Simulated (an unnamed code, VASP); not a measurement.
# Cross-check of Si26O17 (amorphous SiO2 against Si(100), +7 O) between VASP and the unnamed code

Wanted: the spread between two codes on one cell, functional and k mesh. The cell is taken from a series of runs on this material, whose earlier steps may have relaxed, scaled, displaced or heated it; both programs get it as it stands.

Calculated with the unnamed code; plane waves, with VASP 6.6.1 beside it; single point at PBE.

## Step 1: Starting point

The cell holds 129 atoms: 78 Si and 51 O. Its edges and angles: a = 10.900 Å, b = 10.900 Å, c = 18.720 Å, α = 90.0°, β = 90.0°, γ = 90.0°. It derives from Si (7 planes of diamond Si(100)). A slab of 7 planes of diamond Si(100) (starting lattice constant a = 5.45 A), 10.90 x 10.90 A in plane. 73 atoms (22 Si, 51 O) packed at random between the slab and its periodic image at 2.2 g/cm^3 (a layer of 9.1 A) and pushed apart as soft spheres. Langevin MD at fixed cell with the MACE-MP-0b2 small potential (Batatia et al., arXiv:2401.00096), steps of 1.5 fs: 0.63 ps at 3200 K with the crystal held, 3200 to 800 K in 1.8 ps with the crystal held, 800 to 300 K in 0.9 ps with its inner planes held; soft walls kept the melt out of the crystal while it was held. Then all atoms and the cell's height relaxed. The structure's axis is c.

## Step 2: unnamed code: single point, PBE

The unnamed code runs on its default PAW (the set named soft_2) files.

A single point gives forces, pressure and levels at one fixed geometry, so differences don't come from the geometry; what else differs is listed under the comparison.

input.yaml reads:

```yaml
crystal:
  lattice:
    - [10.9, 0.0, 0.0]
    - [0.0, 10.9, 0.0]
    - [0.0, 0.0, 18.72045]
  atoms:
    - { symbol: Si, position: [0.00551, 0.99224, 0.26405] }
    - { symbol: Si, position: [0.22372, 0.17339, 0.04505] }
    - { symbol: Si, position: [0.01906, 0.23464, 0.10032] }
    - { symbol: Si, position: [0.1185, 0.3557, 0.19458] }
    - { symbol: Si, position: [0.25606, 0.00391, 0.12295] }
    - { symbol: Si, position: [0.38149, 0.12226, 0.19573] }
    - { symbol: Si, position: [0.25026, 0.24021, 0.26902] }
    - { symbol: Si, position: [0.36614, 0.34801, 0.06717] }
    - { symbol: Si, position: [0.12752, 0.11717, 0.34393] }
    - { symbol: Si, position: [0.99357, 0.23213, 0.42286] }
    - { symbol: Si, position: [0.12877, 0.35696, 0.49523] }
    - { symbol: Si, position: [0.26976, 0.99817, 0.40845] }
    - { symbol: Si, position: [0.44181, 0.07921, 0.47197] }
    - { symbol: Si, position: [0.37903, 0.36368, 0.34099] }
    - { symbol: Si, position: [0.99915, 0.4883, 0.26548] }
    - { symbol: Si, position: [0.12865, 0.57632, 0.05567] }
    - { symbol: Si, position: [0.00049, 0.73539, 0.1035] }
    - { symbol: Si, position: [0.11949, 0.86703, 0.18355] }
    - { symbol: Si, position: [0.2567, 0.48295, 0.1376] }
    - { symbol: Si, position: [0.38219, 0.61758, 0.19905] }
    - { symbol: Si, position: [0.24533, 0.74454, 0.26128] }
    - { symbol: Si, position: [0.37865, 0.86293, 0.06425] }
    - { symbol: Si, position: [0.12635, 0.61293, 0.33896] }
    - { symbol: Si, position: [0.00056, 0.74618, 0.41087] }
    - { symbol: Si, position: [0.15704, 0.85288, 0.47126] }
    - { symbol: Si, position: [0.25289, 0.48276, 0.41584] }
    - { symbol: Si, position: [0.36322, 0.64448, 0.4713] }
    - { symbol: Si, position: [0.37643, 0.87196, 0.32805] }
    - { symbol: Si, position: [0.507, 0.9933, 0.25971] }
    - { symbol: Si, position: [0.67795, 0.15628, 0.03518] }
[... 93 atom lines left out ...]
    - { symbol: O, position: [0.05109, 0.45544, 0.01501] }
    - { symbol: O, position: [0.08756, 0.45082, 0.56156] }
    - { symbol: O, position: [0.87913, 0.13217, 0.87704] }
    - { symbol: O, position: [0.8557, 0.34012, 0.94749] }
    - { symbol: O, position: [0.40606, 0.44424, 0.00121] }
    - { symbol: O, position: [0.08202, 0.67488, 0.76655] }
kpoints:
  mp_grid: { grid: [1, 1, 1] }
hamiltonian:
  xc: pbe
scf:
  occupations: { method: fermi_dirac, width: 0.025 }
output:
  forces: true
  stress: true
  populations: true
  dos:
    method: { smearing: { sigma: 0.08 } }
    de: 0.05
    projected:
      site_lists:
        layer_1: [1, 2, 4, 7, 15, 16, 18, 21, 29, 30, 32, 35, 43, 44, 46, 49]
        layer_2: [0, 3, 5, 6, 14, 17, 19, 20, 28, 31, 33, 34, 36, 42, 45, 47, 48]
        layer_3: [8, 9, 11, 13, 22, 23, 25, 27, 37, 39, 41, 50, 51, 53, 55]
        layer_4: [10, 12, 24, 26, 38, 40, 52, 54, 58, 73, 78, 80, 81, 82, 86, 100, 109, 117, 118, 124]
        layer_5: [57, 63, 64, 65, 66, 68, 75, 76, 77, 84, 85, 91, 95, 97, 99, 102, 103, 105, 108, 110, 112, 116, 121]
        layer_6: [56, 59, 60, 69, 70, 88, 90, 92, 94, 104, 106, 113, 114, 115, 125, 128]
        layer_7: [61, 62, 67, 71, 72, 74, 79, 83, 87, 89, 93, 96, 98, 101, 107, 111, 119, 120, 122, 123, 126, 127]
  eigenvalues: true
  write_density: true
  write_potential: true
  volumetric_format: npy
```

The run is started by

```
$ dft run input.yaml --threads 4 --pin off --max-ram 8192MiB --backend cpu --events-out ev --progress --plain --runs-dir out
```

Numbers of over 12 decimals in the logs are rounded to 6 here.

The log of the run:

```text
Engine: dft, x86_64-unknown-linux-gnu
Pseudopotentials: kind: paw
Pseudopotential: Si, paw, valence charge 4, recommended cutoff 420 eV (normal), Si.paw
Pseudopotential: O, paw, valence charge 6, recommended cutoff 420 eV (normal), O.paw
Functional definition: PBE
  parameter kappa = 0.804
  parameter beta = 0.066725
  exchange = pbe_x(kappa = kappa, mu = beta*pi^2/3)
  correlation = pbe_c(beta = beta)
Crystal: 129 atoms, lattice volume = 2224.177 Å³
Basis set: ecut = 420 eV, 43511 PW (Γ), exchange–correlation on 150×150×256 points (8 copies of the dense FFT grid, shifted against one another)
Bands: 438, of which v1, the nominal top of the filled ones, is band 309 counted from 1 (308 counted from 0)
Symmetry: 1 space group operations
Space group: P1 (ITA 1), of the structure as read, at distance tolerance 1.3e-4 Å
k-points: 1
Non-local potential: Si, projectors of the file, l = 0: 2, l = 1: 2, l = 2: 2
Non-local potential: O, projectors of the file, l = 0: 2, l = 1: 2, l = 2: 1
PAW form: soft (Blöchl's): semilocal exchange-correlation on the pseudo side does not see the compensation charge
PAW one-centre angular grid: Si, 110 points (default); XC on 64 Gauss nodes
PAW one-centre angular grid: O, 110 points (default); XC on 64 Gauss nodes
Initial density: superposition of atomic densities (neutral atoms: chi_scale 0, normalization atom), corrected by the library's trained network
Initial wavefunctions: pseudopotential atomic-orbital guess
Functional: x = pbe(κ = 0.804, μ = 0.219515), c = pbe(β = 0.066725)
SCF iter   1: F=—  HF=-78591.314483 eV  |F-HF|=—  |Δ(HF+E_count)|=         —  Δρ=3.72e-3  dr2=6.99e-1  ethr=1.77e-3  ⟨swp⟩=6.0  Hψ=2093  notcnv=0  defer=84
preconditioner: auto → Resta (q_TF=auto, 2.204 Å⁻¹)  ε∞=4.4  [insulator: Δε(μ)=0.958 eV  Ē_g=9.661 eV  σ=0.025 eV  W_gap=1.00  n_scr=416 (ndim 8)  ℏωp=17.9 eV  f_vac=0.099  D(μ)=0.00/eV (n_scr^D=0)  ε∞_Penn≈4.4]
SCF iter   2: F=—  HF=-78591.206290 eV  |F-HF|=—  |Δ(HF+E_count)|=   1.08e-1  Δρ=2.01e-3  dr2=1.49e-1  ethr=1.13e-4  ⟨swp⟩=3.0  Hψ=694  notcnv=0  defer=120
SCF iter   3: F=—  HF=-78591.185892 eV  |F-HF|=—  |Δ(HF+E_count)|=   2.04e-2  Δρ=1.13e-3  dr2=4.03e-2  ethr=2.42e-5  ⟨swp⟩=2.0  Hψ=630  notcnv=0  defer=120
SCF iter   4: F=—  HF=-78591.180518 eV  |F-HF|=—  |Δ(HF+E_count)|=   5.37e-3  Δρ=3.87e-4  dr2=4.69e-3  ethr=6.52e-6  ⟨swp⟩=2.0  Hψ=625  notcnv=0  defer=120
SCF iter   5: F=—  HF=-78591.180979 eV  |F-HF|=—  |Δ(HF+E_count)|=   4.61e-4  Δρ=1.83e-4  dr2=1.07e-3  ethr=7.58e-7  ⟨swp⟩=2.0  Hψ=621  notcnv=0  defer=120
SCF iter   6: F=—  HF=-78591.181121 eV  |F-HF|=—  |Δ(HF+E_count)|=   1.42e-4  Δρ=9.53e-5  dr2=2.63e-4  ethr=1.74e-7  ⟨swp⟩=2.0  Hψ=622  notcnv=0  defer=120
SCF iter   7: F=—  HF=-78591.181105 eV  |F-HF|=—  |Δ(HF+E_count)|=   1.55e-5  Δρ=3.16e-5  dr2=3.54e-5  ethr=4.26e-8  ⟨swp⟩=2.0  Hψ=622  notcnv=0  defer=120
SCF iter   8: F=—  HF=-78591.178882 eV  |F-HF|=—  |Δ(HF+E_count)|=   2.22e-3  Δρ=1.97e-5  dr2=9.45e-6  ethr=5.73e-9  ⟨swp⟩=2.0  Hψ=743  notcnv=0  defer=120
SCF iter   9: F=—  HF=-78591.178881 eV  |F-HF|=—  |Δ(HF+E_count)|=   8.86e-7  Δρ=7.47e-6  dr2=1.52e-6  ethr=1.53e-9  ⟨swp⟩=2.0  Hψ=623  notcnv=0  defer=120
SCF iter  10: F=—  HF=-78591.178881 eV  |F-HF|=—  |Δ(HF+E_count)|=   1.95e-7  Δρ=2.59e-6  dr2=2.94e-7  ethr=2.47e-10  ⟨swp⟩=2.0  Hψ=599  notcnv=0  defer=120
SCF iter  11: F=-78591.178881 eV  HF=-78591.178881 eV  |F-HF|=5.14e-8  |Δ(HF+E_count)|=   6.40e-8  Δρ=1.38e-6  dr2=6.12e-8  ethr=1.62e-11  ⟨swp⟩=21.0  Hψ=4103  notcnv=0
SCF 1 converged in 11 iterations: F = -78591.178881 eV  dr2 = 6.12e-8
  greatest PAW one-centre occupation: 0.868 electrons in one spin orbital (limit 2), on the O atom at site 107 (counted from 0), in its partial waves of l = 0
[...]
atom 105  O     -0.00300229    -0.00769823    -0.00394089
  atom 106  O      0.00123441    -0.00008728     0.00331600
  atom 107  O      0.01802916     0.00487960    -0.00422954
  atom 108  O     -0.00291802    -0.00593725     0.00033918
  atom 109  O      0.01259580     0.02136933    -0.00421117
  atom 110  O     -0.00682138     0.00378541     0.00314873
  atom 111  O      0.01189696    -0.00616801     0.02171210
  atom 112  O      0.01125838     0.01987052    -0.00782448
  atom 113  O     -0.02049014    -0.00258963     0.00059753
  atom 114  O      0.00787158     0.00626453     0.01086338
  atom 115  O     -0.00576399     0.00079862    -0.00721326
  atom 116  O      0.00287915    -0.00895589     0.02407720
  atom 117  O     -0.01449102    -0.00449818    -0.01423070
  atom 118  O     -0.00013747    -0.00586519    -0.00901780
  atom 119  O      0.00801413    -0.00923067     0.00096902
  atom 120  O     -0.00142179     0.00444417    -0.00439994
  atom 121  O      0.00962177    -0.00250424    -0.00562555
  atom 122  O      0.00131546     0.00418254    -0.01239243
  atom 123  O     -0.00113251     0.01224349     0.01462844
  atom 124  O      0.00223195    -0.00261970    -0.00421284
  atom 125  O     -0.00589707     0.00614411     0.00232305
  atom 126  O     -0.00235746     0.01334270     0.00026779
  atom 127  O     -0.00680943    -0.00562264    -0.00533624
  atom 128  O      0.00285141     0.00402936    -0.01042095
  atom 129  O     -0.00031964    -0.02453082     0.01995334
  max |Σ_I F_I| component: 6.24e-4 eV/Å
--- Stress (GPa, compression-positive) ---
        1.579701      -0.137512       0.642369
       -0.137513      -1.640137      -0.681469
        0.642370      -0.681470       0.021951
  P = ⅓ Tr σ = -0.0128 GPa (-0.128 kbar)
--- Band table (eV) ---
  k-point 0: bands = [... 305 lower, 4.2578, 4.5515, 4.6846, 4.8730, 5.7056, 5.9191, 5.9580, 6.0869, ... 125 higher]
--- Löwdin populations: 129 sites ---
  site symbol       q [e]
     0     Si      3.9502
     1     Si      3.5814
     2     Si      3.9888
     3     Si      3.9746
     4     Si      4.0571
     5     Si      3.9847
     6     Si      3.9600
     7     Si      3.4507
     8     Si      3.9635
     9     Si      4.0496
    10     Si      2.9451
    11     Si      4.0901
    12     Si      3.4148
    13     Si      3.9617
    14     Si      3.9515
    15     Si      3.0636
    16     Si      4.0511
    17     Si      3.9497
    18     Si      4.0530
    19     Si      3.9545
    20     Si      3.9562
    21     Si      3.0120
    22     Si      3.9518
    23     Si      4.0735
[...]
121      O      6.7828
   122      O      6.6965
   123      O      6.7488
   124      O      6.7652
   125      O      6.7789
   126      O      6.7531
   127      O      6.7672
   128      O      6.7824
  spilling = 0.013082 (of n_electrons = 618.000000)
```

Elapsed: 23 s, on 4 threads of Intel Xeon Platinum 8559C (Emerald Rapids), shared host; peak memory 2.8 GiB.

In the SCF lines HF is the Harris–Foulkes energy and dr2 the Hartree energy of the density residual, in eV; the loop may stop once dr2 is under the threshold and the program's other checks hold. Hψ counts applications of the Hamiltonian.

## Step 3: VASP: single point, PBE

The same cell, functional, mesh and smearing now go to VASP, with its own data sets and cutoff.

Lines of VASP's logs that name or quote its potential files are left out.

INCAR reads:

```
SYSTEM = Si26O17
PREC = Accurate
ENCUT = 520
EDIFF = 1E-05
NELM = 100
ISMEAR = -1
SIGMA = 0.025
LREAL = Auto
ALGO = Fast
GGA = PE
NBANDS = 399
LORBIT = 11
LWAVE = .FALSE.
LCHARG = .FALSE.
ISIF = 2
```

POSCAR reads:

```
Si26O17
1.0
   10.9000000000      0.0000000000      0.0000000000
    0.0000000000     10.9000000000      0.0000000000
    0.0000000000      0.0000000000     18.7204500000
Si O
78 51
Direct
    0.0055100000      0.9922400000      0.2640500000
    0.2237200000      0.1733900000      0.0450500000
    0.0190600000      0.2346400000      0.1003200000
    0.1185000000      0.3557000000      0.1945800000
    0.2560600000      0.0039100000      0.1229500000
    0.3814900000      0.1222600000      0.1957300000
    0.2502600000      0.2402100000      0.2690200000
    0.3661400000      0.3480100000      0.0671700000
    0.1275200000      0.1171700000      0.3439300000
    0.9935700000      0.2321300000      0.4228600000
    0.1287700000      0.3569600000      0.4952300000
    0.2697600000      0.9981700000      0.4084500000
    0.4418100000      0.0792100000      0.4719700000
    0.3790300000      0.3636800000      0.3409900000
    0.9991500000      0.4883000000      0.2654800000
    0.1286500000      0.5763200000      0.0556700000
    0.0004900000      0.7353900000      0.1035000000
    0.1194900000      0.8670300000      0.1835500000
    0.2567000000      0.4829500000      0.1376000000
    0.3821900000      0.6175800000      0.1990500000
    0.2453300000      0.7445400000      0.2612800000
    0.3786500000      0.8629300000      0.0642500000
    0.1263500000      0.6129300000      0.3389600000
    0.0005600000      0.7461800000      0.4108700000
    0.1570400000      0.8528800000      0.4712600000
    0.2528900000      0.4827600000      0.4158400000
    0.3632200000      0.6444800000      0.4713000000
    0.3764300000      0.8719600000      0.3280500000
    0.5070000000      0.9933000000      0.2597100000
    0.6779500000      0.1562800000      0.0351800000
[... 93 atom lines left out ...]
    0.0510900000      0.4554400000      0.0150100000
    0.0875600000      0.4508200000      0.5615600000
    0.8791300000      0.1321700000      0.8770400000
    0.8557000000      0.3401200000      0.9474900000
    0.4060600000      0.4442400000      0.0012100000
    0.0820200000      0.6748800000      0.7665500000
```

KPOINTS reads:

```
Automatic mesh
0
Gamma
1 1 1
0 0 0
```

Potentials, in the order of the species: Si and O (PBE family, release 64).

The run is started by

```
$ export OMP_NUM_THREADS=5
$ mpirun -np 1 vasp_gam
```

The log of the run:

```text
[banner, memory and clock lines left out]
running    1 mpi-ranks, on    1 nodes
[...]
Offloading initialized ...    1 GPUs detected
[...]
LDA part: xc-table for (Slater+PW92), standard interpolation
 POSCAR, INCAR and KPOINTS ok, starting setup
[...]
entering main loop
       N       E                     dE             d eps       ncg     rms          rms(c)
DAV:   1     0.487966167450E+04    0.48797E+04   -0.32104E+05   806   0.144E+03
DAV:   2    -0.374077315979E+03   -0.52537E+04   -0.50029E+04   973   0.313E+02
DAV:   3    -0.930721872061E+03   -0.55664E+03   -0.55046E+03   948   0.106E+02
DAV:   4    -0.946582897071E+03   -0.15861E+02   -0.15775E+02   932   0.193E+01
[...]
RMM:  15    -0.861711696092E+03   -0.21913E-04   -0.11707E-03  1000   0.504E-02    0.323E-02
RMM:  16    -0.861711639284E+03    0.56808E-04   -0.15625E-04  1011   0.175E-02    0.105E-02
RMM:  17    -0.861711633718E+03    0.55653E-05   -0.81959E-05   909   0.118E-02
   1 F= -.86171163E+03 E0= -.86171163E+03  d E =-.100177E-06
```

Parts of OUTCAR (step 3):

```text
  FREE ENERGIE OF THE ION-ELECTRON SYSTEM (eV)
  ---------------------------------------------------
  free  energy   TOTEN  =      -861.7116337183 eV

  energy  without entropy=     -861.7116336181  energy(sigma->0) =     -861.71163367

[... 1 further part left out ...]
```

The run ends at a pressure of 0.00 GPa, with forces up to 0.13 eV/Å.

## Step 4: Side by side

Known differences besides the potentials themselves: the cutoff is 420 eV in the unnamed code and 520 eV in VASP (PREC = Accurate, projectors in real space); VASP leaves aspherical gradient terms in its spheres out (LASPH is not set), the unnamed code keeps them. Total energies have different zeros and are not compared.

The two programs side by side:

| quantity | unnamed code | VASP | difference |
| --- | --- | --- | --- |
| pressure (GPa) | -0.01 | 0.00 | -0.01 |
| gap on the k mesh (eV) | 0.833 | 0.834 | -0.002 |

Forces on 7 of the 129 atoms, those with the largest forces and the largest differences (eV/Å; atoms numbered as in POSCAR):

| atom | unnamed code x, y, z | VASP x, y, z |
| --- | --- | --- |
| Si16 | -0.003, -0.007, -0.011 | 0.011, 0.039, 0.074 |
| Si22 | 0.010, 0.008, -0.001 | 0.020, 0.008, 0.081 |
| Si62 | 0.019, 0.016, 0.015 | 0.050, 0.116, -0.039 |
| Si66 | 0.019, -0.015, 0.008 | 0.036, -0.069, 0.017 |
| Si70 | 0.008, -0.008, 0.034 | 0.073, -0.038, 0.063 |
| Si75 | 0.002, -0.004, -0.012 | -0.062, -0.019, -0.065 |
| O90 | -0.009, -0.024, -0.015 | -0.032, -0.070, -0.031 |

The forces differ by 18 meV/Å r.m.s., which is 85.6 % of the r.m.s. force of 0.02 eV/Å (both taken over all components). A gap on the mesh is an upper bound, since the band edges may lie between its points.

## Step 5: Summary of results

```
r.m.s. force difference (single point, PBE) : 18 meV/Å
```

**Reading.** The r.m.s. force difference is 18 meV/Å (single point, PBE), beyond the 12 meV/Å picked in this series as the mark of a large difference. What causes the difference of the single point, PBE pair stays open here. Such differences can come from data sets, numerical settings and the points named under the comparisons, not from the functional's error against experiment.

[Lines on the potential files, build, host, timing and source positions are cut from VASP's logs without a mark.]

[Logs are printed without paths, hosts, clocks, repeated set-up lines and the standing remarks that a program may print on its own settings, such as how far it seeks lower states.]

[Hosts, paths, dates, database ids (printed as entryN), source tags and the programs' standing remarks are cut or masked in the printed files.]
